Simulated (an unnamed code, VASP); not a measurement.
# SrTiO3 (Tausonite) in two plane-wave programs, part 2 of 2

One calculation is typed for both programs; each brings its own data sets. How far apart do they land? The cell is taken from a series of runs on this material, whose earlier steps may have relaxed, scaled, displaced or heated it; both programs get it as it stands.

VASP 6.6.1 and the unnamed code.

So far: Starting point; the unnamed code: single point, HSE06.

## Step 3: VASP: single point, HSE06

Level of this step: HSE06, no spin polarisation; plane waves and PAW (Sr_sv, Ti_sv, O) (VASP).

The same cell, functional, mesh and smearing now go to VASP, with its own data sets.

Lines of VASP's logs that name or quote its potential files are left out.

The run reads the wave functions of an earlier VASP run, which isn't shown here.

INCAR

```
SYSTEM = SrTiO3
PREC = Accurate
ENCUT = 520
EDIFF = 1E-06
NELM = 100
ISMEAR = -1
SIGMA = 0.02
LREAL = .FALSE.
ALGO = Normal
LHFCALC = .TRUE.
AEXX = 0.25
GGA = PE
HFSCREEN = 0.208
LASPH = .TRUE.
NBANDS = 26
PRECFOCK = Fast
LORBIT = 11
LWAVE = .FALSE.
LCHARG = .FALSE.
KPAR = 8
ISIF = 2
```

POSCAR

```
SrTiO3
1.0
    3.9052800000      0.0000000000      0.0000000000
    0.0000000000      3.9052800000      0.0000000000
    0.0000000000      0.0000000000      3.9052800000
Sr Ti O
1 1 3
Direct
    0.5000000000      0.5000000000      0.5000000000
    0.0000000000      0.0000000000      0.0000000000
    0.5000000000      0.0000000000      0.0000000000
    0.0000000000      0.5000000000      0.0000000000
    0.0000000000      0.0000000000      0.5000000000
```

KPOINTS

```
Automatic mesh
0
Gamma
4 4 4
0 0 0
```

Potentials, in the order of the species: Sr_sv, Ti_sv and O (PBE family, release 64).

The run is started by

```bash
$ mpirun -np 8 vasp_std
```

Numbers of over 12 decimals in the logs are rounded to 6 here.

The program printed:

```text
[banner, memory and clock lines left out]
running    8 mpi-ranks, on    1 nodes
 distrk:  each k-point on    1 cores,    8 groups
 distr:  one band on    1 cores,    1 groups

 POSCAR found type information on POSCAR SrTiO
 POSCAR found :  3 types and       5 ions
|                                                                             |
|           W    W    AA    RRRRR   N    N  II  N    N   GGGG   !!!           |
|           W    W   A  A   R    R  NN   N  II  NN   N  G    G  !!!           |
|           W    W  A    A  R    R  N N  N  II  N N  N  G       !!!           |
|           W WW W  AAAAAA  RRRRR   N  N N  II  N  N N  G  GGG   !            |
|           WW  WW  A    A  R   R   N   NN  II  N   NN  G    G                |
|           W    W  A    A  R    R  N    N  II  N    N   GGGG   !!!           |
|                                                                             |
|     For optimal performance we recommend to set                             |
|       NCORE = 2 up to number-of-cores-per-socket                            |
|     NCORE specifies how many cores store one orbital (NPAR=cpu/NCORE).      |
|     This setting can greatly improve the performance of VASP for DFT.       |
|     The default, NCORE=1 might be grossly inefficient on modern             |
|     multi-core architectures or massively parallel machines. Do your        |
|     Unfortunately you need to use the default for GW and RPA                |
|     calculations (for HF NCORE is supported but not extensively tested      |
|     yet).                                                                   |
|                                                                             |

 LDA part: xc-table for (Slater+PW92), standard interpolation
 found WAVECAR, reading the header
 POSCAR, INCAR and KPOINTS ok, starting setup
 FFT: planning ... GRIDC
 FFT: planning ... GRID_SOFT
 FFT: planning ... GRID
 reading WAVECAR
 the WAVECAR file was read successfully
 initial charge from wavefunction
 entering main loop
       N       E                     dE             d eps       ncg     rms          rms(c)
DAV:   1    -0.487644214471E+02   -0.48764E+02   -0.17020E+00   590   0.129E+01    0.375E+00
DAV:   2    -0.485976858398E+02    0.16674E+00   -0.41441E-01   570   0.985E+00    0.144E+00
DAV:   3    -0.486168014613E+02   -0.19116E-01   -0.71457E-02   728   0.209E+00    0.103E+00
DAV:   4    -0.486124877390E+02    0.43137E-02   -0.18698E-02   650   0.145E+00    0.625E-01
DAV:   5    -0.486131684927E+02   -0.68075E-03   -0.23907E-03   618   0.326E-01    0.387E-01
DAV:   6    -0.486129688944E+02    0.19960E-03   -0.48527E-04   718   0.236E-01    0.206E-01
DAV:   7    -0.486129899099E+02   -0.21016E-04   -0.15174E-04   610   0.948E-02    0.117E-01
DAV:   8    -0.486129900881E+02   -0.17818E-06   -0.38150E-05   706   0.724E-02    0.689E-02
DAV:   9    -0.486129944980E+02   -0.44098E-05   -0.73828E-06   646   0.237E-02    0.400E-02
DAV:  10    -0.486129963672E+02   -0.18693E-05   -0.26440E-06   536   0.136E-02    0.234E-02
DAV:  11    -0.486129975457E+02   -0.11785E-05   -0.87769E-07   316   0.777E-03    0.138E-02
DAV:  12    -0.486129980701E+02   -0.52445E-06   -0.45971E-07   300   0.560E-03
   1 F= -.48612998E+02 E0= -.48612998E+02  d E =-.133151E-10
```

OUTCAR, selected parts (step 3):

```text
ion  position               nearest neighbor table
   1  0.500  0.500  0.500-   3 2.76   4 2.76   5 2.76   3 2.76   4 2.76   3 2.76   5 2.76   3 2.76
                             4 2.76   5 2.76   4 2.76   5 2.76   2 3.38   2 3.38   2 3.38   2 3.38
   2  0.000  0.000  0.000-   3 1.95   4 1.95   5 1.95   5 1.95   4 1.95   3 1.95   1 3.38   1 3.38
                             1 3.38   1 3.38   1 3.38   1 3.38   1 3.38   1 3.38
   3  0.500  0.000  0.000-   2 1.95   2 1.95   1 2.76   1 2.76   1 2.76   1 2.76
   4  0.000  0.500  0.000-   2 1.95   2 1.95   1 2.76   1 2.76   1 2.76   1 2.76
   5  0.000  0.000  0.500-   2 1.95   2 1.95   1 2.76   1 2.76   1 2.76   1 2.76

  LATTYP: Found a simple cubic cell.
 ALAT       =     3.9052800000

 Subroutine GETGRP returns: Found 48 space group operations
 (whereof 48 operations were pure point group operations)

The static configuration has the point symmetry O_h .

 Found     10 irreducible k-points:

   k-points           NKPTS =     10   k-points in BZ     NKDIM =     64   number of bands    NBANDS=     26

   dimension x,y,z NGX =    30 NGY =   30 NGZ =   30
   dimension x,y,z NGXF=    60 NGYF=   60 NGZF=   60

   ENCUT  =  520.0 eV  38.22 Ry    6.18 a.u.   7.26  7.26  7.26*2*pi/ulx,y,z

   NELECT =      40.0000    total number of electrons

 k-points in reciprocal lattice and weights: Automatic mesh
   0.00000000  0.00000000  0.00000000       0.016
   0.25000000  0.00000000  0.00000000       0.094
   0.50000000  0.00000000  0.00000000       0.047
   0.25000000  0.25000000  0.00000000       0.188
   0.50000000  0.25000000  0.00000000       0.188
   0.50000000  0.50000000  0.00000000       0.047
   0.25000000  0.25000000  0.25000000       0.125
   0.50000000  0.25000000  0.25000000       0.188
   0.50000000  0.50000000  0.25000000       0.094
   0.50000000  0.50000000  0.50000000       0.016

  exchange ACFDT corr.  =         0.00000000  see jH, gK, PRB 81, 115126

 average (electrostatic) potential at core
       1 -30.1706       2 -71.7612       3 -63.1968       4 -63.1967       5 -63.1968

 E-fermi :   3.5865

 k-point     1 :       0.0000    0.0000    0.0000
  band No.  band energies     occupation
    ...
     16       1.8823      2.00000
     17       1.8823      2.00000
     18       2.7621      2.00000
     19       2.7621      2.00000
     20       2.7621      2.00000
     21       6.4322      0.00000
     22       6.4322      0.00000
     23       6.4322      0.00000
     24       8.8469      0.00000
     25       8.8469      0.00000
    ...

 k-point     2 :       0.2500    0.0000    0.0000
  band No.  band energies     occupation
    ...
     16       1.2366      2.00000
     17       1.3580      2.00000
     18       1.4429      2.00000
     19       2.4999      2.00000
     20       2.4999      2.00000
     21       6.5242      0.00000
     22       7.5611      0.00000
     23       7.5611      0.00000
     24       8.8587      0.00000
     25      10.2759      0.00000
    ...

 k-point     3 :       0.5000    0.0000    0.0000
  band No.  band energies     occupation
    ...
     16       0.6366      2.00000
     17       0.6366      2.00000
     18       1.0602      2.00000
     19       2.3442      2.00000
     20       2.3442      2.00000
     21       6.6211      0.00000
     22       8.5500      0.00000
     23       8.5500      0.00000
     24       8.8662      0.00000
     25      11.2815      0.00000
    ...

  Total       -0.3300306     -0.3300306     -0.3300306      0.0000000      0.0000000      0.0000000
  in kB       -8.8778594     -8.8778594     -8.8778594      0.0000000      0.0000000      0.0000000
  external PRESSURE =      -8.8778594 kB  Pullay stress =       0.0000000 kB

  energy-cutoff  :      520.00
  volume of cell :       59.56
      direct lattice vectors                 reciprocal lattice vectors
     3.905280000  0.000000000  0.000000000     0.256063586  0.000000000  0.000000000
     0.000000000  3.905280000  0.000000000     0.000000000  0.256063586  0.000000000
     0.000000000  0.000000000  3.905280000     0.000000000  0.000000000  0.256063586

 POSITION                                       TOTAL-FORCE (eV/Angst)
 -----------------------------------------------------------------------------------
      1.95264      1.95264      1.95264         0.000000      0.000000      0.000000
      0.00000      0.00000      0.00000         0.000000      0.000000      0.000000
      1.95264      0.00000      0.00000         0.000000      0.000000      0.000000
      0.00000      1.95264      0.00000         0.000000      0.000000      0.000000
      0.00000      0.00000      1.95264         0.000000      0.000000      0.000000
 -----------------------------------------------------------------------------------
    total drift:                                0.000008     -0.000000     -0.000008

  FREE ENERGIE OF THE ION-ELECTRON SYSTEM (eV)
  ---------------------------------------------------
  free  energy   TOTEN  =       -48.6129980701 eV

  energy  without entropy=      -48.6129980701  energy(sigma->0) =      -48.61299807

 total charge
# of ion       s       p       d       tot
------------------------------------------
    1        1.997   5.843   0.175   8.014
    2        2.234   6.338   1.614  10.186
    3        1.566   3.532   0.000   5.099
    4        1.566   3.532   0.000   5.099
    5        1.566   3.532   0.000   5.099
--------------------------------------------------
tot          8.930  22.778   1.788  33.497

[... 3 further parts left out ...]
```

This run has no spin polarisation, so a moment on Ti, if there is one, isn't seen. The gap is read on the k-mesh alone, so it is an upper bound where the band edges lie off the mesh. The PAW data sets were made with PBE, which is usual practice but a small mismatch for other functionals.

## Step 4: Side by side

Known differences besides the potentials themselves: exact exchange at q = 0 is treated differently, which shows on coarse meshes; VASP keeps PBE cores, the unnamed code makes them for the functional; the cutoff is 930 eV in the unnamed code and 520 eV in VASP; VASP takes a coarser grid for exact exchange (PRECFOCK = Fast). Total energies have different zeros and are not compared.

Compared:

```csv
quantity,unnamed code,VASP,difference
gap on the k mesh (eV),3.319,3.288,+0.031
```

A gap on the mesh is an upper bound, since the band edges may lie between its points.

## Step 5: Results

```
difference in gap on the k mesh (single point, HSE06) : 0.031 eV
```

The difference in gap on the k mesh is 0.031 eV (single point, HSE06), within the 0.08 eV picked in this series as the mark of a large difference. Such differences can come from data sets, numerical settings and the points named under the comparisons, not from the functional's error against experiment.

[Lines on the potential files, build, host, timing and source positions are cut from VASP's logs without a mark.]

[Logs are printed without paths, hosts, clocks, repeated set-up lines and the standing remarks that a program may print on its own settings, such as how far it seeks lower states.]

[Hosts, paths, dates, database ids (printed as entryN), source tags and the programs' standing remarks are cut or masked in the printed files.]

[VASP runs that did not converge can be left out without a line of their own.]
